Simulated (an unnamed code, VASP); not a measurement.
# SnO2 in two plane-wave programs, part 2 of 2

Wanted: the spread between two codes on one cell, functional and k mesh. The cell is taken from a series of runs on this material, whose earlier steps may have relaxed, scaled, displaced or heated it; both programs get it as it stands.

VASP 6.6.1 and the unnamed code.

So far. Step 3 (VASP: single point, PBE): The run ends at a pressure of -0.23 GPa, with forces up to 0.059 eV/Å.

## Step 5: VASP: single point, LDA

Level of this step: LDA; plane waves and PAW (Sn_d, O) (VASP).

With cell and atoms fixed, the geometry can't cause a difference; cores, projectors, grids and the points listed under the comparison can.

Input file INCAR:

```
SYSTEM = SnO2
PREC = Accurate
ENCUT = 520
EDIFF = 1E-06
NELM = 120
ISMEAR = 0
SIGMA = 0.01
LREAL = .FALSE.
ALGO = Normal
GGA = PW92
NBANDS = 64
LORBIT = 11
LWAVE = .FALSE.
LCHARG = .FALSE.
ISIF = 2
LASPH = .TRUE.
GGA_COMPAT = .FALSE.
EFERMI = MIDGAP
KPAR = 2
```

Input file POSCAR:

```
SnO2
1.0
   -3.2488970000      3.4144700000      3.4140210000
    3.2488970000     -3.4144700000      3.4140210000
    3.2488970000      3.4144700000     -3.4140210000
Sn O
4 8
Direct
    0.5000000000      0.0000000000      0.0000000000
    0.5000000000      0.5000000000      0.5000000000
    0.0035990000      0.7535990000      0.2500000000
    0.9964010000      0.2464010000      0.7500000000
    0.8064960000      0.8037740000      0.4972780000
    0.8064960000      0.3092180000      0.0027220000
    0.3024350000      0.2459400000      0.0564950000
    0.6894450000      0.2459400000      0.4435050000
    0.3105550000      0.7540600000      0.5564950000
    0.1935040000      0.6907820000      0.9972780000
    0.6975650000      0.7540600000      0.9435050000
    0.1935040000      0.1962260000      0.5027220000
```

Input file KPOINTS:

```
Automatic mesh
0
Gamma
5 5 5
0 0 0
```

PAW data sets: Sn_d and O (LDA family, release 64).

Launch:

```sh
$ mpirun -np 2 vasp_std
```

Numbers of over 12 decimals in the logs are rounded to 6 here.

The program printed:

```text
[banner, memory and clock lines left out]
running    2 mpi-ranks, on    1 nodes
[...]
|                                                                             |
|               ----> ADVICE to this user running VASP <----                  |
|                                                                             |
|     You enforced a specific xc type in the INCAR file but a different       |
|     [... a line on the potential file left out ...]
|     I HOPE YOU KNOW WHAT YOU ARE DOING!                                     |
|                                                                             |

 LDA part: xc-table for (Slater(with rela. corr.)+PW92), standard interpolation
 POSCAR, INCAR and KPOINTS ok, starting setup
[...]
entering main loop
       N       E                     dE             d eps       ncg     rms          rms(c)
DAV:   1     0.157851059798E+04    0.15785E+04   -0.48501E+04  4032   0.255E+03
DAV:   2     0.249026824472E+03   -0.13295E+04   -0.12590E+04  3632   0.796E+02
DAV:   3    -0.685554844859E+02   -0.31758E+03   -0.30983E+03  3800   0.278E+02
DAV:   4    -0.955568634343E+02   -0.27001E+02   -0.26708E+02  4288   0.903E+01
[...]
DAV:  12    -0.843323851603E+02   -0.54045E-05   -0.67744E-05  4368   0.528E-02    0.292E-02
DAV:  13    -0.843323788645E+02    0.62958E-05   -0.18042E-05  4440   0.273E-02    0.735E-03
DAV:  14    -0.843323785656E+02    0.29890E-06   -0.54064E-06  3912   0.123E-02
   1 F= -.84332379E+02 E0= -.84332379E+02  d E =0.000000E+00
```

OUTCAR, selected parts (step 5):

```text
  Total      -11.5686305     -9.5650489     -9.5429172      0.0000000     -0.0000000      0.0000000
  in kB     -122.3508830   -101.1608232   -100.9267561      0.0000000     -0.0000000      0.0000000
  external PRESSURE =    -108.1461541 kB  Pullay stress =       0.0000000 kB

 POSITION                                       TOTAL-FORCE (eV/Angst)
 -----------------------------------------------------------------------------------
     -1.62445      1.70724      1.70701        -0.000000      0.000000     -0.000000
      1.62445      1.70724      1.70701        -0.000000      0.000000     -0.000000
      3.24890     -1.70723      1.73158        -0.000000      0.000000     -0.065131
      0.00000      5.12171      1.68244         0.000000      0.000000      0.065131
      1.60676      1.70724      3.79978         0.044904      0.000000      0.121883
     -1.60676      1.70723      3.79978        -0.044904      0.000000      0.121883
     -0.00000      0.38580      1.67929         0.000000      0.122784      0.035532
      0.00000      3.02867      1.67929         0.000000     -0.122784      0.035532
      3.24890      0.38580      1.73473        -0.000000      0.122784     -0.035532
      4.85566      1.70723     -0.38576         0.044904     -0.000000     -0.121883
      3.24890      3.02867      1.73473        -0.000000     -0.122784     -0.035532
      1.64214      1.70723     -0.38576        -0.044904     -0.000000     -0.121883
 -----------------------------------------------------------------------------------
    total drift:                                0.000000      0.000000     -0.000000

  FREE ENERGIE OF THE ION-ELECTRON SYSTEM (eV)
  ---------------------------------------------------
  free  energy   TOTEN  =       -84.3323785656 eV

  energy  without entropy=      -84.3323785656  energy(sigma->0) =      -84.33237857

[... 2 parts as in an earlier step ...]

[... 1 further part left out ...]
[key lines of the parts left out:]
E-fermi :   5.4579
```

The run ends at a pressure of -10.81 GPa, with forces up to 0.13 eV/Å.

## Step 6: unnamed code: single point, LDA

The same cell, functional (in two slightly different forms) and mesh now go to the unnamed code, which takes its cutoff from its data sets.

The cell is taken from a series of runs on this material, whose earlier steps may have relaxed, scaled, displaced or heated it; both programs get it as it stands.

Input file input.yaml:

```yaml
crystal:
  lattice:
    - [-3.248897, 3.41447, 3.414021]
    - [3.248897, -3.41447, 3.414021]
    - [3.248897, 3.41447, -3.414021]
  atoms:
    - { symbol: Sn, position: [0.5, 0.0, 0.0] }
    - { symbol: Sn, position: [0.5, 0.5, 0.5] }
    - { symbol: Sn, position: [0.003599, 0.753599, 0.25] }
    - { symbol: Sn, position: [0.996401, 0.246401, 0.75] }
    - { symbol: O, position: [0.806496, 0.803774, 0.497278] }
    - { symbol: O, position: [0.806496, 0.309218, 0.002722] }
    - { symbol: O, position: [0.302435, 0.24594, 0.056495] }
    - { symbol: O, position: [0.689445, 0.24594, 0.443505] }
    - { symbol: O, position: [0.310555, 0.75406, 0.556495] }
    - { symbol: O, position: [0.193504, 0.690782, 0.997278] }
    - { symbol: O, position: [0.697565, 0.75406, 0.943505] }
    - { symbol: O, position: [0.193504, 0.196226, 0.502722] }
kpoints:
  mp_grid: { grid: [5, 5, 5] }
scf:
  occupations: { method: fixed }
hamiltonian:
  xc: lda
  pseudopotentials: { kind: paw }
output:
  optics:
    e_range: [0, 14]
    de: 0.05
    sigma: 0.1
    nscf_kmesh: { grid: [6, 6, 6] }
    bands: { spectra_wanted_up_to: 14 }
```

Launch:

```sh
$ dft run input.yaml --threads 4 --pin off --max-ram 8192MiB --backend cpu --events-out ev --progress --plain --runs-dir out
```

The program printed:

```text
[...]
Crystal: 12 atoms, lattice volume = 151.491 Å³
Basis set: ecut = 420 eV, 2975 PW (Γ)
Bands: 64, of which v1, the nominal top of the filled ones, is band 52 counted from 1 (51 counted from 0)
Symmetry: 8 space group operations
[...]
k-points: 27 of 125
[...]
--- Band table (eV; the first three rows and the last of 27) ---
  k-point 0: bands = [... 48 lower, 7.5409, 7.5685, 7.5795, 8.3184, 8.7966, 12.4211, 12.4238, 13.7167, ... 8 higher]
  k-point 1: bands = [... 48 lower, 7.5000, 7.5499, 7.5861, 8.1755, 9.9036, 12.6082, 12.7280, 13.7574, ... 8 higher]
  k-point 2: bands = [... 48 lower, 7.4822, 7.5394, 7.7179, 7.9380, 11.4733, 12.5409, 13.4055, 13.8006, ... 8 higher]
  k-point 26: bands = [... 48 lower, 7.2337, 7.2388, 7.4718, 7.4734, 12.4678, 12.4688, 12.9282, 14.1719, ... 8 higher]
[key lines of the parts left out:]
SCF converged after 11 iterations
Free energy (F): -27960.376610 eV
Fermi energy:    8.318363 eV
```

Run time: 83 s. Hardware: 4 threads of Intel Xeon Platinum 8488C (Sapphire Rapids), shared host; peak memory 2.9 GiB.

## Step 7: Side by side

What differs besides the data sets and the points named for the pairs above, as far as they apply: VASP's log shows a relativistic correction to its local exchange, the unnamed code's none. Total energies have different zeros and are not compared.

Both answers:

| quantity | unnamed code | VASP | difference |
| --- | --- | --- | --- |
| gap on the k mesh (eV) | 0.478 | 0.511 | -0.033 |

A gap on the mesh is an upper bound, since the band edges may lie between its points.

## Step 8: Outcome

```json
{"difference in gap on the k mesh (single point, PBE)": "0.011 eV", "difference in gap on the k mesh (single point, LDA)": "-0.033 eV"}
```

The difference in gap on the k mesh is -0.033 eV (single point, LDA), within the 0.08 eV picked in this series as the mark of a large difference. Such differences can come from data sets, numerical settings and the points named under the comparisons, not from the functional's error against experiment.

[Lines on the potential files, build, host, timing and source positions are cut from VASP's logs without a mark.]

[Logs are printed without paths, hosts, clocks, repeated set-up lines and the standing remarks that a program may print on its own settings, such as how far it seeks lower states.]

[Hosts, paths, dates, database ids (printed as entryN), source tags and the programs' standing remarks are cut or masked in the printed files.]

[VASP runs that did not converge can be left out without a line of their own.]
